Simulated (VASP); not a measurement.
# PdRh (Fm-3m) in VASP: single point with PBE

Aim: the single point of PdRh with PBE.

Program: VASP 6.6.1. These are calculated values, not measurements. Logs are shortened: lines on timing, memory, paths and dates and some standing lists are left out, and cuts for length are marked.

### Step 1. The cell of the first run

Symmetry: Fm-3m, No. 225, cubic system. Conventional cell: a = 5.146 Å, b = 5.146 Å, c = 5.146 Å, α = 90.00°, β = 90.00°, γ = 90.00°. Within 3.4 Å of Pd (site symmetry m-3m) lie 6 Rh at 2.57 Å. Rh (site symmetry m-3m) has 6 Pd at 2.57 Å within 3.4 Å.

The cell was generated, and may not be a known phase.

### Step 2. Single point, PBE, collinear spin, ferromagnetic start

INCAR

```
SYSTEM = PdRh
PREC = Accurate
ENCUT = 500
EDIFF = 1E-6
ISMEAR = 0
SIGMA = 0.1
LREAL = .FALSE.
LASPH = .TRUE.
NELM = 200
ALGO = Normal
ISIF = 2
LWAVE = .FALSE.
LCHARG = .FALSE.
ISPIN = 2
MAGMOM = 1 1
LORBIT = 11
LMAXMIX = 4
GGA = PE
NBANDS = 24
GGA_COMPAT = .FALSE.
```

KPOINTS

```
regular mesh
0
G
  6 6 6
  0 0 0
```

POSCAR

```
PdRh
1.0
    0.0000000000      2.5730938563      2.5730938563
    2.5730938563      0.0000000000      2.5730938563
    2.5730938563      2.5730938563      0.0000000000
Pd Rh
1 1
Direct
    0.5000000000      0.5000000000      0.5000000000
    0.0000000000      0.0000000000      0.0000000000
```

Potentials or basis: VASP PAW PBE potentials, release 64 (Pd, Rh_pv).

On the command line:

```sh
cat potpaw_PBE.64/Pd/POTCAR potpaw_PBE.64/Rh_pv/POTCAR > POTCAR
mpirun -np 1 vasp_std > vasp.out
```

OUTCAR:

```text
SYSTEM = PdRh
   PREC = Accurate
   ENCUT = 500
   EDIFF = 1E-6
   ISMEAR = 0
   LREAL = .FALSE.
   LASPH = .TRUE.
   NELM = 200
   ISIF = 2
   ISPIN = 2
   LORBIT = 11
   GGA = PE

 ion  position               nearest neighbor table
   1  0.500  0.500  0.500-   2 2.57   2 2.57   2 2.57   2 2.57   2 2.57   2 2.57
   2  0.000  0.000  0.000-   1 2.57   1 2.57   1 2.57   1 2.57   1 2.57   1 2.57

  LATTYP: Found a face centered cubic cell.
 ALAT       =     5.1461877126

  Lattice vectors:

 A1 = (   0.0000000000,   2.5730938563,   2.5730938563)
 A2 = (   2.5730938563,   0.0000000000,   2.5730938563)
 A3 = (   2.5730938563,   2.5730938563,   0.0000000000)

Analysis of symmetry for initial positions (statically):
=====================================================================
 Subroutine PRICEL returns:
 Original cell was already a primitive cell.

 Routine SETGRP: Setting up the symmetry group for a
 face centered cubic supercell.

 Subroutine GETGRP returns: Found 48 space group operations
 (whereof 48 operations were pure point group operations)
 out of a pool of 48 trial point group operations.

The static configuration has the point symmetry O_h .

Analysis of symmetry for dynamics (positions and initial velocities):
=====================================================================
 Subroutine PRICEL returns:
 Original cell was already a primitive cell.

 Routine SETGRP: Setting up the symmetry group for a
 face centered cubic supercell.

 Subroutine GETGRP returns: Found 48 space group operations
 (whereof 48 operations were pure point group operations)
 out of a pool of 48 trial point group operations.

The dynamic configuration has the point symmetry O_h .

Analysis of structural, dynamic, and magnetic symmetry:
=====================================================================
 Subroutine PRICEL returns:
 Original cell was already a primitive cell.

 Routine SETGRP: Setting up the symmetry group for a
 face centered cubic supercell.

 Subroutine GETGRP returns: Found 48 space group operations
 (whereof 48 operations were pure point group operations)
 out of a pool of 48 trial point group operations.

The overall configuration has the point symmetry O_h .

 Subroutine INISYM returns: Found 48 space group operations
 (whereof 48 operations are pure point group operations),
 and found     1 'primitive' translations

----------------------------------------------------------------------------------------

                                     Primitive cell

  volume of cell :      34.0719

  direct lattice vectors                    reciprocal lattice vectors
     0.000000000  2.573093856  2.573093856    -0.194318602  0.194318602  0.194318602
     2.573093856  0.000000000  2.573093856     0.194318602 -0.194318602  0.194318602
     2.573093856  2.573093856  0.000000000     0.194318602  0.194318602 -0.194318602

  length of vectors
     3.638904229  3.638904229  3.638904229     0.336569691  0.336569691  0.336569691

  position of ions in fractional coordinates (direct lattice)
     0.500000000  0.500000000  0.500000000
     0.000000000  0.000000000  0.000000000

  ion indices of the primitive-cell ions
   primitive index   ion index
                 1           1
                 2           2

----------------------------------------------------------------------------------------

 KPOINTS: regular mesh

Automatic generation of k-mesh.
 Grid dimensions read from file:
 generate k-points for:    6    6    6

 Generating k-lattice:

  Cartesian coordinates                     Fractional coordinates (reciprocal lattice)
    -0.032386434  0.032386434  0.032386434     0.166666667  0.000000000  0.000000000
     0.032386434 -0.032386434  0.032386434     0.000000000  0.166666667  0.000000000
     0.032386434  0.032386434 -0.032386434     0.000000000  0.000000000  0.166666667

  Length of vectors
     0.056094948  0.056094948  0.056094948

  Shift w.r.t. Gamma in fractional coordinates (k-lattice)
     0.000000000  0.000000000  0.000000000

 Subroutine IBZKPT returns following result:
 ===========================================

 Found     16 irreducible k-points:

 Following reciprocal coordinates:
            Coordinates               Weight
  0.000000  0.000000  0.000000      1.000000
  0.166667  0.000000  0.000000      8.000000
  0.333333  0.000000  0.000000      8.000000
  0.500000  0.000000  0.000000      4.000000
  0.166667  0.166667  0.000000      6.000000
  0.333333  0.166667  0.000000     24.000000
[... 8 lines left out ...]
 -0.333333  0.333333  0.166667     24.000000
 -0.333333  0.500000  0.166667     12.000000
   k-points           NKPTS =     16   k-points in BZ     NKDIM =     16   number of bands    NBANDS=     24
   number of dos      NEDOS =    301   number of ions     NIONS =      2
   total plane-waves  NPLWV =  21952
   dimension x,y,z NGX =    28 NGY =   28 NGZ =   28
   dimension x,y,z NGXF=    56 NGYF=   56 NGZF=   56
   ions per type =               1   1
   NGX,Y,Z   is equivalent  to a cutoff of  12.79, 12.79, 12.79 a.u.
   NGXF,Y,Z  is equivalent  to a cutoff of  25.58, 25.58, 25.58 a.u.
 SYSTEM =  PdRh
   PREC   = accura    normal or accurate (medium, high low for compatibility)
   ISTART =      0    job   : 0-new  1-cont  2-samecut
   ICHARG =      2    charge: 1-file 2-atom 10-const
   ISPIN  =      2    spin polarized calculation?
   LNONCOLLINEAR =      F non collinear calculations
   LSORBIT =      F    spin-orbit coupling
   LASPH  =      T    aspherical Exc in radial PAW
   ENCUT  =  500.0 eV  36.75 Ry    6.06 a.u.   6.63  6.63  6.63*2*pi/ulx,y,z
   NELM   =    200;   NELMIN=  2; NELMDL= -5     # of ELM steps
   EDIFF  = 0.1E-05   stopping-criterion for ELM
   LREAL  =      F    real-space projection
   EDIFFG = 0.1E-04   stopping-criterion for IOM
   NSW    =      0    number of steps for IOM
   IBRION =     -1    ionic relax: 0-MD 1-quasi-New 2-CG
   NFREE  =      0    steps in history (QN), initial steepest desc. (CG)
   ISIF   =      2    stress and relaxation
   ISYM   =      2    0-nonsym 1-usesym 2-fastsym
   POTIM  = 0.5000    time-step for ionic-motion
   TEBEG  =    0.0;   TEEND  =   0.0 temperature during run
   PSTRESS=    0.0 pullay stress
   NELECT =      25.0000    total number of electrons
   NUPDOWN=      -1.0000    fix difference up-down
   EMIN   =  10.00;   EMAX   =-10.00  energy-range for DOS
   EFERMI =   0.00;   METHOD = LEGACY
   ISMEAR =     0;   SIGMA  =   0.10  broadening in eV -4-tet -1-fermi 0-gaus
   EFERMI_NEDOS =   21; number of points for ismear=-14 and -15
   IALGO  =     38    algorithm
   IMIX   =      4    mixing-type and parameters
     AMIX     =   0.40;   BMIX     =  1.00
     AMIX_MAG =   1.60;   BMIX_MAG =  1.00
  volume/ion in A,a.u.               =      17.04       114.96
  Fermi-wavevector in a.u.,A,eV,Ry     =   1.476576  2.790324 29.664475  2.180277
  Thomas-Fermi vector in A             =   2.591086
   LORBIT       =     11    0 simple, 1 ext, 2 COOP (PROOUT), +10 PAW based schemes
   GGA     = PE    functional components
   LHFCALC =     F    Hartree Fock is set to
   AEXX    =    0.0000 exact exchange contribution
   IVDW    =     0    specifies the selected vdW correction
   LEPSILON=     F    determine dielectric tensor
   LRPA    =     F    only Hartree local field effects (RPA)
 spin polarized calculation
 Gauss-broadening in eV      SIGMA  =   0.10
  energy-cutoff  :      500.00
  volume of cell :       34.07
 maximum number of plane-waves:       893
 NGX is ok and might be reduce to    28
   NGX = 13   NGY = 13   NGZ = 13

 number of electron      25.0000001 magnetization       0.0715402

 Free energy of the ion-electron system (eV)
  ---------------------------------------------------
  ext. energy  EPLUGINS =         0.00000000
  ---------------------------------------------------
  free energy    TOTEN  =       -10.91945760 eV

  energy without entropy =      -10.89954478  energy(sigma->0) =      -10.90950119

 E-fermi :   8.2171     XC(G=0): -12.3637

 val. band max:        8.2071469403   @ k =   0.1667   0.0000   0.0000
 cond. band min:       8.2349423007   @ k =  -0.3333   0.5000   0.1667
 fundamental gap:      0.0277953604
 Fermi energy:         8.2171128445

 spin component 1

 k-point     1 :       0.0000    0.0000    0.0000
  band No.  band energies     occupation
      1     -37.5687      1.00000
      2     -37.5687      1.00000
      3     -37.5687      1.00000
      4       1.8308      1.00000
      5       3.3162      1.00000
      6       3.3162      1.00000
[... 16 lines left out ...]
     23      26.4934      0.00000
     24      26.4934      0.00000
[... 381 lines left out ...]
      1     -37.5857      1.00000
      2     -37.5806      1.00000
      3     -37.5800      1.00000
      4       3.5614      1.00000
      5       4.0020      1.00000
      6       4.3777      1.00000
[... 16 lines left out ...]
     23      30.0659      0.00000
     24      30.1069      0.00000
 Fermi energy:         8.2171128445

 spin component 2

 k-point     1 :       0.0000    0.0000    0.0000
  band No.  band energies     occupation
      1     -37.5318      1.00000
      2     -37.5318      1.00000
      3     -37.5318      1.00000
      4       1.8335      1.00000
      5       3.3284      1.00000
      6       3.3284      1.00000
[... 16 lines left out ...]
     23      26.5017      0.00000
     24      26.5017      0.00000
[... 382 lines left out ...]
      2     -37.5437      1.00000
      3     -37.5431      1.00000
      4       3.5832      1.00000
      5       4.0131      1.00000
      6       4.3900      1.00000
[... 16 lines left out ...]
     23      30.0655      0.00000
     24      30.1641      0.00000

------------------------ aborting loop because EDIFF is reached ----------------------------------------

  FORCE on cell =-STRESS in cart. coord.  units (eV):
  Direction    XX          YY          ZZ          XY          YZ          ZX
  --------------------------------------------------------------------------------------
  -------------------------------------------------------------------------------------
  Total       -0.0108796     -0.0108796     -0.0108796     -0.0000000     -0.0000000      0.0000000
  in kB       -0.5115973     -0.5115973     -0.5115973     -0.0000000     -0.0000000      0.0000000
  external PRESSURE =      -0.5115973 kB  Pullay stress =       0.0000000 kB

 VOLUME and BASIS-vectors are now :
 -----------------------------------------------------------------------------
  energy-cutoff  :      500.00
  volume of cell :       34.07
      direct lattice vectors                 reciprocal lattice vectors
     0.000000000  2.573093856  2.573093856    -0.194318602  0.194318602  0.194318602
     2.573093856  0.000000000  2.573093856     0.194318602 -0.194318602  0.194318602
     2.573093856  2.573093856  0.000000000     0.194318602  0.194318602 -0.194318602

 POSITION                                       TOTAL-FORCE (eV/Angst)
 -----------------------------------------------------------------------------------
      2.57309      2.57309      2.57309         0.000000      0.000000      0.000000
      0.00000      0.00000      0.00000         0.000000      0.000000      0.000000
 -----------------------------------------------------------------------------------
    total drift:                                0.000000      0.000000      0.000000

  FREE ENERGIE OF THE ION-ELECTRON SYSTEM (eV)
  ---------------------------------------------------
  free  energy   TOTEN  =       -10.9194575962 eV

  energy  without entropy=      -10.8995447756  energy(sigma->0) =      -10.90950119

 total charge

# of ion       s       p       d       tot
------------------------------------------
    1        0.560   0.419   8.457   9.436
    2        0.359   6.160   7.191  13.710
--------------------------------------------------
tot          0.919   6.579  15.647  23.145

 magnetization (x)

# of ion       s       p       d       tot
------------------------------------------
    1       -0.001  -0.001   0.026   0.025
    2        0.000  -0.000   0.047   0.047
--------------------------------------------------
tot         -0.000  -0.001   0.073   0.072
```

Run time: 70 s. Hardware: 1 thread of Intel Xeon (Emerald Rapids), shared host; peak memory 0.18 GiB.

Results:

- Free energy: -10.9195 eV
- Pressure: -0.1 GPa
- Net moment: 0.07 μB per cell
- Site moments: Pd +0.03; Rh +0.05 μB
- Valence electrons inside the program's atomic spheres: Pd 9.44; Rh 13.71
